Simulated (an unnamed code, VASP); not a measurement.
**Cross-check of Ti33O64 (start site: Ti_i (6-fold void)) between VASP and the unnamed code**

Aim: how closely do two programs agree when they are given the same cell, functional and k mesh? The cell is taken from a series of runs on this material, whose earlier steps may have relaxed, scaled, displaced or heated it; both programs get it as it stands.

Main program and level: unnamed code; plane waves, with VASP 6.6.1 beside it; PBEsol.

## Step 1: Starting point

The cell holds 97 atoms: 33 Ti and 64 O. Cell: a = 9.092 Å, b = 11.028 Å, c = 9.789 Å, α = 90.0°, β = 90.0°, γ = 90.0°. It derives from TiO2 (TiO2 (Pbcn)). Nearest the centre at fractional (0.000, 0.309, 0.375): Ti33 at 0.10 Å, O35 at 1.88 Å, O68 at 1.88 Å, O37 at 1.94 Å, O74 at 1.94 Å, O41 at 1.94 Å, O70 at 1.95 Å, Ti1 at 2.65 Å. The cell carries charge +4.

## Step 2: VASP: single point, PBEsol, pair 1

A single point takes one fixed geometry, so differences don't come from the geometry; what else differs is listed under the comparison.

Lines of VASP's logs that name or quote its potential files are left out.

INCAR reads:

```
SYSTEM = Ti33O64
PREC = Accurate
ENCUT = 520
EDIFF = 1E-06
NELM = 120
ISMEAR = -1
SIGMA = 0.01
LREAL = Auto
ALGO = Normal
GGA = PS
NELECT = 776
NBANDS = 456
LASPH = .TRUE.
LORBIT = 11
LWAVE = .FALSE.
LCHARG = .FALSE.
ISIF = 2
ISYM = 0
GGA_COMPAT = .FALSE.
EFERMI = MIDGAP
NCORE = 2
```

POSCAR reads:

```
Ti33O64
1.0
    9.0921830200      0.0000000000      0.0000000000
    0.0000000000     11.0276845349      0.0000000000
    0.0000000000      0.0000000000      9.7892710761
Ti O
33 64
Direct
    0.2893319960      0.3381098348      0.3768820311
    0.9977584402      0.4213758539      0.1096972087
    0.2488317843      0.1595476151      0.1243365770
    0.9997502235      0.0466423360      0.3749810807
[... 1 atom line left out ...]
    0.0016816522      0.4212754807      0.6401921076
    0.2490509723      0.1591453885      0.6282338457
[... 4 atom lines left out ...]
    0.9997180244      0.5900261562      0.3750620687
[... 4 atom lines left out ...]
    0.7101755167      0.3381982333      0.3731185279
[... 1 atom line left out ...]
    0.7504687377      0.1592853634      0.1216747750
[... 3 atom lines left out ...]
    0.7506154497      0.1595620984      0.6256030257
[... 9 atom lines left out ...]
    0.9997634122      0.2991130326      0.3749118525
    0.3613471802      0.3094657574      0.0416159853
    0.1149157548      0.4299967072      0.4567459747
    0.3916964785      0.4484339820      0.2860684597
    0.1301769970      0.3125253446      0.2186430240
    0.3661242344      0.1940048201      0.2915983861
    0.1155378581      0.0555948407      0.2100513052
[... 1 atom line left out ...]
    0.1293769954      0.1879534754      0.4558158991
    0.3696082842      0.3083311402      0.5443061706
    0.1154815117      0.4431093742      0.9567967124
[... 1 atom line left out ...]
    0.1352308864      0.3079192520      0.7091837386
[... 1 atom line left out ...]
    0.1130131753      0.0575590191      0.7099110176
[... 1 atom line left out ...]
    0.1342275753      0.1926390346      0.9628321444
[... 1 atom line left out ...]
    0.1160154723      0.9338584383      0.4644526229
[... 3 atom lines left out ...]
    0.1127944696      0.5585387035      0.2097428402
[... 1 atom line left out ...]
    0.1358514432      0.6887232097      0.4591959619
[... 5 atom lines left out ...]
    0.1131807001      0.5588639939      0.7098263097
    0.3820602284      0.5588407728      0.5382938644
[... 1 atom line left out ...]
    0.8643056967      0.3079352875      0.0406421660
    0.6078809643      0.4484297619      0.4640545288
    0.8844891296      0.4299520899      0.2932326108
    0.6298553493      0.3083006939      0.2057353912
    0.8701621915      0.1879602342      0.2941961294
[... 1 atom line left out ...]
    0.8865845809      0.0575842205      0.0402071119
    0.6333199301      0.1939861090      0.4584372275
    0.8693126276      0.3125137412      0.5313447218
[... 1 atom line left out ...]
    0.8838788039      0.4432563155      0.7931050142
    0.6380877025      0.3094671323      0.7082907143
    0.8650875134      0.1926669617      0.7872448209
[... 1 atom line left out ...]
    0.8839935683      0.0556089857      0.5398592499
[... 3 atom lines left out ...]
    0.8836047992      0.9337418284      0.2855368657
[... 1 atom line left out ...]
    0.8637205735      0.6887265479      0.2907550437
    0.6174950029      0.5588750058      0.2116503424
    0.8863729483      0.5589152789      0.0402554579
[... 7 atom lines left out ...]
    0.8868999661      0.5586489786      0.5402439779
    0.6353674495      0.6934404527      0.9601551160
```

KPOINTS reads:

```
Points of the shifted mesh
1
Reciprocal
 0.2500000000  0.2500000000  0.2500000000 1
```

The projector-augmented-wave data sets are Ti_sv and O (PBE family, release 64).

Command:

```console
mpirun -np 8 vasp_std
```

The log of the run:

```text
[banner, memory and clock lines left out]
running    8 mpi-ranks, on    1 nodes
[...]
|                                                                             |
|               ----> ADVICE to this user running VASP <----                  |
|                                                                             |
|     You enforced a specific xc type in the INCAR file but a different       |
|     [... a line on the potential file left out ...]
|     I HOPE YOU KNOW WHAT YOU ARE DOING!                                     |
|                                                                             |

 LDA part: xc-table for (Slater+PW92), standard interpolation
 POSCAR, INCAR and KPOINTS ok, starting setup
[...]
entering main loop
       N       E                     dE             d eps       ncg     rms          rms(c)
DAV:   1     0.136896045188E+05    0.13690E+05   -0.36900E+05   912   0.206E+03
DAV:   2     0.218444032382E+04   -0.11505E+05   -0.11054E+05   912   0.666E+02
DAV:   3    -0.839005027650E+03   -0.30234E+04   -0.29116E+04  1096   0.288E+02
DAV:   4    -0.117325392723E+04   -0.33425E+03   -0.33283E+03  1256   0.102E+02
DAV:   5    -0.120027377160E+04   -0.27020E+02   -0.27008E+02  1432   0.245E+01BRMIX: very serious problems
 the old and the new charge density differ
 old charge density:   780.00000 new  776.00001
    0.129E+02
DAV:   6    -0.943005739164E+03    0.25727E+03   -0.17533E+03  1272   0.105E+02    0.507E+01
DAV:   7    -0.939180707859E+03    0.38250E+01   -0.28966E+02  1320   0.337E+01    0.305E+01
DAV:   8    -0.938468452218E+03    0.71226E+00   -0.59817E+01  1272   0.190E+01    0.141E+01
DAV:   9    -0.936586524199E+03    0.18819E+01   -0.23465E+01  1320   0.118E+01    0.502E+00
[...]
DAV:  18    -0.936685323913E+03   -0.32148E-05   -0.13890E-05  1256   0.113E-02    0.834E-03
DAV:  19    -0.936685324918E+03   -0.10052E-05   -0.39707E-06   864   0.566E-03    0.390E-03
DAV:  20    -0.936685325702E+03   -0.78401E-06   -0.28349E-06   720   0.411E-03
   1 F= -.93668533E+03 E0= -.93668533E+03  d E =0.000000E+00
```

Parts of OUTCAR (step 2):

```text
  FREE ENERGIE OF THE ION-ELECTRON SYSTEM (eV)
  ---------------------------------------------------
  free  energy   TOTEN  =      -936.6853257021 eV

  energy  without entropy=     -936.6853257021  energy(sigma->0) =     -936.68532570
```

This run has no spin polarisation, so a moment on Ti, if there is one, isn't seen.

## Step 3: unnamed code: single point, PBEsol, pair 1

The unnamed code runs on its PAW soft_1 files.

The same cell, functional, mesh and smearing now go to the unnamed code.

input.yaml reads:

```yaml
crystal:
  checkpoint: "../qp4.relax.run"
  host: checkpoint
total_charge: 4
basis:
  ecutwfc: 420
  xc_grid: 2
hamiltonian:
  xc: pbesol
  pseudopotentials: { kind: paw, paw: { folder: soft_1 }, xc_functional: pbe }
kpoints:
  mp_grid: { grid: [1, 1, 1], shift: [0.25, 0.25, 0.25] }
scf:
  occupations: { method: fermi_dirac, width: 0.01 }
  max_iter: 100
output:
  forces: true
  eigenvalues: true
  charged_corrections:
    epsilon: [8.12, 6.56, 7.66]
    static_epsilon: [96.87, 32.6, 88.34]
    defect_position: [0.0, 0.308589, 0.375]
  eigenstates: { localisation: true }
  populations: true
checkpoint:
  write: "../qp4.pbesol.run"
  compress: false
  write_wavefunctions: false
  write_every: 100000
```

Command:

```console
dft run input.yaml --threads 32 --pin off --max-ram 56524MiB --backend cuda --events-out ev --progress --plain --runs-dir out --max-vram 78GiB
```

The log of the run:

```text
crystal.checkpoint: the structure is that of <dir>, a `relax` run, at its step 8: its result, under r2scan at a charge of 4 e; 97 atoms read, 0 with a starting moment; this deck's functional is pbesol [...]
Engine: dft, aarch64-unknown-linux-gnu
[...]
Pseudopotential: Ti, paw, valence charge 12, recommended cutoff 420 eV (normal), soft_1/Ti.paw
Pseudopotential: O, paw, valence charge 6, recommended cutoff 420 eV (normal), soft_1/O.paw
Functional definition: PBEsol
[...]
Crystal: 97 atoms, lattice volume = 981.528 Å³
Basis set: ecut = 420 eV, 19195 PW (Γ), exchange–correlation on 128×150×144 points (8 copies of the dense FFT grid, shifted against one another)
Bands: 485, of which v1, the nominal top of the filled ones, is band 388 counted from 1 (387 counted from 0)
[...]
Space group: P1 (ITA 1), of the structure as read, at distance tolerance 9.9e-5 Å
[...]
SCF iter   2: F=—  HF=-117717.673974 eV  |F-HF|=—  |Δ(HF+E_count)|=    3.76e0  Δρ=3.38e-2  dr2=1.30e1  ethr=3.10e-3  ⟨swp⟩=3.0  Hψ=918  notcnv=0  defer=90
[...]
SCF iter   9: F=—  HF=-117716.282949 eV  |F-HF|=—  |Δ(HF+E_count)|=   2.82e-7  Δρ=5.18e-6  dr2=2.06e-7  ethr=4.05e-10  ⟨swp⟩=2.0  Hψ=650  notcnv=0  defer=91
SCF iter  10: F=-117716.282949 eV  HF=-117716.282949 eV  |F-HF|=6.26e-9  |Δ(HF+E_count)|=   1.55e-8  Δρ=1.18e-6  dr2=1.62e-8  ethr=1.29e-11  ⟨swp⟩=10.0  Hψ=2025  notcnv=0
SCF 1 converged in 10 iterations: F = -117716.282949 eV  dr2 = 1.62e-8
[...]
SCF converged after 10 iterations
Free energy (F): -117716.282949 eV
[...]
--- Löwdin populations: 97 sites ---
[...]
spilling = 0.003184 (of n_electrons = 776.000000)
[...]
```

Elapsed: 2.9 s, on 1 × NVIDIA GB200 (shared by up to 2 runs) with 32 threads of Arm Neoverse V2, shared host; peak memory 1.4 GiB.

## Step 4: Differences

Known differences besides the potentials themselves: the cutoff is 420 eV in the unnamed code and 520 eV in VASP (PREC = Accurate, projectors in real space); the unnamed code makes its cores anew for this functional, VASP keeps those of its PBE data sets. Total energies have different zeros and are not compared.

Compared:

```
              quantity  unnamed  VASP  difference
gap on the k mesh (eV)   2.599  2.577      +0.022
```

Forces on 8 of the 97 atoms, those with the largest forces and the largest differences (eV/Å; atoms numbered as in POSCAR):

```csv
atom,"unnamed code x, y, z","VASP x, y, z"
Ti1,"-0.105, -0.046, 0.009","-0.188, -0.077, 0.010"
Ti2,"-0.003, -0.010, 0.076","0.006, -0.006, 0.132"
Ti4,"-0.001, 0.012, -0.001","-0.001, 0.095, -0.001"
Ti6,"-0.002, -0.016, -0.069","-0.003, -0.013, -0.123"
Ti12,"0.004, -0.081, -0.002","0.005, -0.141, 0.000"
Ti17,"0.110, -0.043, -0.004","0.194, -0.075, -0.005"
O36,"0.052, 0.043, -0.036","0.086, 0.103, -0.071"
O67,"-0.054, 0.045, 0.036","-0.088, 0.106, 0.072"
```

The forces differ by 22 meV/Å r.m.s., which is 57.7 % of the r.m.s. force of 0.039 eV/Å (both taken over all components). A gap on the mesh is an upper bound, since the band edges may lie between its points. The cell carries a charge of +4 e against a uniform background, so its pressure also hangs on how the neutralising background is counted, and in a defect's cell a gap may be the spacing between its levels.

## Step 5: unnamed code: single point, PBEsol, pair 2

With cell and atoms fixed, the geometry can't cause a difference; cores, projectors, grids and the points listed under the comparison can.

The cell is taken from a series of runs on this material, whose earlier steps may have relaxed, scaled, displaced or heated it; both programs get it as it stands.

input.yaml, as its differences from that of step 3:

```diff
@@ -1,5 +1,5 @@
 crystal:
-  checkpoint: "../qp4.relax.run"
+  checkpoint: "../qp2.relax.run"
   host: checkpoint
-total_charge: 4
+total_charge: 2
 basis:
@@ -25,3 +25,3 @@
 checkpoint:
-  write: "../qp4.pbesol.run"
+  write: "../qp2.pbesol.run"
   compress: false
```

The log of the run:

```text
[...]
Crystal: 97 atoms, lattice volume = 981.528 Å³
Basis set: ecut = 420 eV, 19195 PW (Γ), exchange–correlation on 128×150×144 points (8 copies of the dense FFT grid, shifted against one another)
Bands: 486, of which v1, the nominal top of the filled ones, is band 389 counted from 1 (388 counted from 0)
[...]
SCF iter  10: F=-117693.477749 eV  HF=-117693.477749 eV  |F-HF|=1.65e-8  |Δ(HF+E_count)|=   4.11e-8  Δρ=2.12e-6  dr2=3.79e-8  ethr=1.29e-11  ⟨swp⟩=11.0  Hψ=2153  notcnv=0
SCF 1 converged in 10 iterations: F = -117693.477749 eV  dr2 = 3.79e-8
[...]
SCF converged after 10 iterations
Free energy (F): -117693.477749 eV
[...]
--- Löwdin populations: 97 sites ---
[...]
spilling = 0.003241 (of n_electrons = 778.000000)
[...]
```

Elapsed: 2.2 s, on 1 × NVIDIA GB200 (shared by up to 2 runs) with 32 threads of Arm Neoverse V2, shared host; peak memory 1.4 GiB.

## Step 6: VASP: single point, PBEsol, pair 2

The same cell, functional, mesh and smearing now go to VASP, with its own data sets.

INCAR, as its differences from that of step 2:

```diff
@@ -10,3 +10,3 @@
 GGA = PS
-NELECT = 776
+NELECT = 778
 NBANDS = 456
```

POSCAR reads:

```
Ti33O64
1.0
    9.0921830200      0.0000000000      0.0000000000
    0.0000000000     11.0276845349      0.0000000000
    0.0000000000      0.0000000000      9.7892710761
Ti O
33 64
Direct
    0.2775495356      0.3321207097      0.3782022984
    0.9989754979      0.4220492454      0.1113128205
    0.2487088938      0.1609256965      0.1219980378
    0.0001639762      0.0577294727      0.3745930537
[... 1 atom line left out ...]
    0.0009420431      0.4222245413      0.6379732836
    0.2489572159      0.1606878544      0.6262312284
[... 4 atom lines left out ...]
    0.9999643056      0.5918412278      0.3745981052
[... 4 atom lines left out ...]
    0.7221629110      0.3320915070      0.3709604457
[... 1 atom line left out ...]
    0.7509681456      0.1607484591      0.1230603786
[... 3 atom lines left out ...]
    0.7512660718      0.1609996796      0.6271610983
[... 9 atom lines left out ...]
    0.9996796246      0.3076641629      0.3746739268
    0.3611103885      0.3095962897      0.0401730642
    0.1152325288      0.4364107878      0.4603199085
    0.3892983384      0.4450158232      0.2867968287
    0.1296943108      0.3124268540      0.2117163694
    0.3671515019      0.1910084451      0.2891143134
    0.1158494168      0.0574002183      0.2086326714
[... 1 atom line left out ...]
    0.1334286691      0.1874295772      0.4554783581
    0.3708781220      0.3071009389      0.5450314639
    0.1162258406      0.4443989465      0.9550606963
[... 1 atom line left out ...]
    0.1354006110      0.3085775136      0.7084523742
[... 1 atom line left out ...]
    0.1134314970      0.0574081225      0.7096115817
    0.3837813615      0.0583579879      0.5398020579
    0.1347200459      0.1923114700      0.9598787321
[... 1 atom line left out ...]
    0.1150687024      0.9346091659      0.4625123571
[... 3 atom lines left out ...]
    0.1142548202      0.5596874904      0.2096614634
[... 1 atom line left out ...]
    0.1360104643      0.6900576246      0.4596915175
[... 5 atom lines left out ...]
    0.1139272315      0.5610812061      0.7106664783
[... 2 atom lines left out ...]
    0.8645870278      0.3085616749      0.0406092350
    0.6105634257      0.4451412804      0.4624983943
    0.8846384989      0.4364492989      0.2888665655
    0.6291812327      0.3070366096      0.2038952146
    0.8663495437      0.1873374554      0.2937676160
[... 1 atom line left out ...]
    0.8866609342      0.0572917678      0.0399106705
    0.6327257058      0.1908095239      0.4600281343
    0.8701901104      0.3124840119      0.5377204531
[... 1 atom line left out ...]
    0.8834889110      0.4444207645      0.7941821578
    0.6388251280      0.3096378256      0.7089057463
    0.8649088996      0.1921909117      0.7895674554
[... 1 atom line left out ...]
    0.8843020107      0.0573784966      0.5406935023
[... 3 atom lines left out ...]
    0.8851365285      0.9344549866      0.2866863058
[... 1 atom line left out ...]
    0.8637398024      0.6899111401      0.2897900603
    0.6164906793      0.5590637553      0.2099735840
    0.8860827408      0.5611246980      0.0389874904
[... 7 atom lines left out ...]
    0.8859821390      0.5597614255      0.5398536578
    0.6351007887      0.6927552556      0.9591348225
```

KPOINTS is that of step 2.

Command:

```console
mpirun -np 8 vasp_std
```

The log of the run:

```text
[banner, memory and clock lines left out]
running    8 mpi-ranks, on    1 nodes
[...]
[... a notice as in an earlier step ...]

 LDA part: xc-table for (Slater+PW92), standard interpolation
 POSCAR, INCAR and KPOINTS ok, starting setup
[...]
entering main loop
       N       E                     dE             d eps       ncg     rms          rms(c)
DAV:   1     0.137416105109E+05    0.13742E+05   -0.37023E+05   912   0.207E+03
DAV:   2     0.220582988970E+04   -0.11536E+05   -0.11092E+05   912   0.668E+02
DAV:   3    -0.818390835987E+03   -0.30242E+04   -0.29123E+04  1096   0.289E+02
DAV:   4    -0.115554453894E+04   -0.33715E+03   -0.33569E+03  1256   0.102E+02
DAV:   5    -0.118257866602E+04   -0.27034E+02   -0.27017E+02  1432   0.245E+01BRMIX: very serious problems
 the old and the new charge density differ
 old charge density:   780.00000 new  778.00001
    0.128E+02
DAV:   6    -0.928184128786E+03    0.25439E+03   -0.17379E+03  1264   0.104E+02    0.505E+01
DAV:   7    -0.924922920439E+03    0.32612E+01   -0.27763E+02  1312   0.324E+01    0.302E+01
DAV:   8    -0.925195379470E+03   -0.27246E+00   -0.61904E+01  1336   0.217E+01    0.155E+01
DAV:   9    -0.922850718640E+03    0.23447E+01   -0.29072E+01  1320   0.132E+01    0.644E+00
[...]
DAV:  19    -0.922693726054E+03    0.14537E-05   -0.26646E-05  1336   0.132E-02    0.693E-03
DAV:  20    -0.922693728343E+03   -0.22888E-05   -0.57658E-06   896   0.701E-03    0.428E-03
DAV:  21    -0.922693728649E+03   -0.30638E-06   -0.17557E-06   624   0.434E-03
   1 F= -.92269373E+03 E0= -.92269373E+03  d E =-.227581E-10
```

OUTCAR, selected parts (step 6):

```text
  FREE ENERGIE OF THE ION-ELECTRON SYSTEM (eV)
  ---------------------------------------------------
  free  energy   TOTEN  =      -922.6937286491 eV

  energy  without entropy=     -922.6937286490  energy(sigma->0) =     -922.69372865
```

The run ends at a pressure of -2.32 GPa, with forces up to 0.100 eV/Å.

## Step 7: Comparison

The two programs side by side:

```csv
quantity,unnamed code,VASP,difference
gap on the k mesh (eV),0.495,0.491,+0.004
```

Forces on 9 of the 97 atoms, those with the largest forces and the largest differences (eV/Å; atoms numbered as in POSCAR):

```
atom        unnamed x, y, z           VASP x, y, z
 Ti3  -0.014, 0.005, -0.020  -0.014, 0.054, -0.002
Ti12  -0.001, -0.045, 0.001  0.001, -0.100, -0.001
Ti16   0.000, -0.041, 0.001   0.003, -0.078, 0.007
Ti23    0.014, 0.009, 0.017   0.012, 0.057, -0.002
 O35  0.016, -0.083, -0.039  0.031, -0.050, -0.033
 O41   0.008, 0.072, -0.035   0.014, 0.067, -0.029
 O68  -0.021, -0.086, 0.035  -0.034, -0.053, 0.026
 O70    0.002, 0.072, 0.045   -0.003, 0.066, 0.041
 O74  -0.018, 0.015, -0.071  -0.036, 0.001, -0.057
```

The forces differ by 17 meV/Å r.m.s., which is 67.7 % of the r.m.s. force of 0.026 eV/Å (both taken over all components). A gap on the mesh is an upper bound, since the band edges may lie between its points. The cell carries a charge of +2 e against a uniform background, so its pressure also hangs on how the neutralising background is counted, and in a defect's cell a gap may be the spacing between its levels.

## Step 8: Summary of results

- r.m.s. force difference (single point, PBEsol, pair 1): 22 meV/Å
- r.m.s. force difference (single point, PBEsol, pair 2): 17 meV/Å

The r.m.s. force difference is 22 meV/Å (single point, PBEsol, pair 1), beyond the 12 meV/Å picked in this series as the mark of a large difference. What causes the difference of the single point, PBEsol, pair 1 pair stays open here. What causes the difference of the single point, PBEsol, pair 2 pair stays open here. VASP runs on this material, other cells and data sets included, that failed, so that no pair exists: single point, PBEsol (timeout). How closely two codes agree says nothing of how well the functional describes the real material.

[Lines on the potential files, build, host, timing and source positions are cut from VASP's logs without a mark.]

[Logs are printed without paths, hosts, clocks, repeated set-up lines and the standing remarks that a program may print on its own settings, such as how far it seeks lower states.]

[Hosts, paths, dates, database ids (printed as entryN), source tags and the programs' standing remarks are cut or masked in the printed files.]

[VASP runs that did not converge can be left out without a line of their own.]
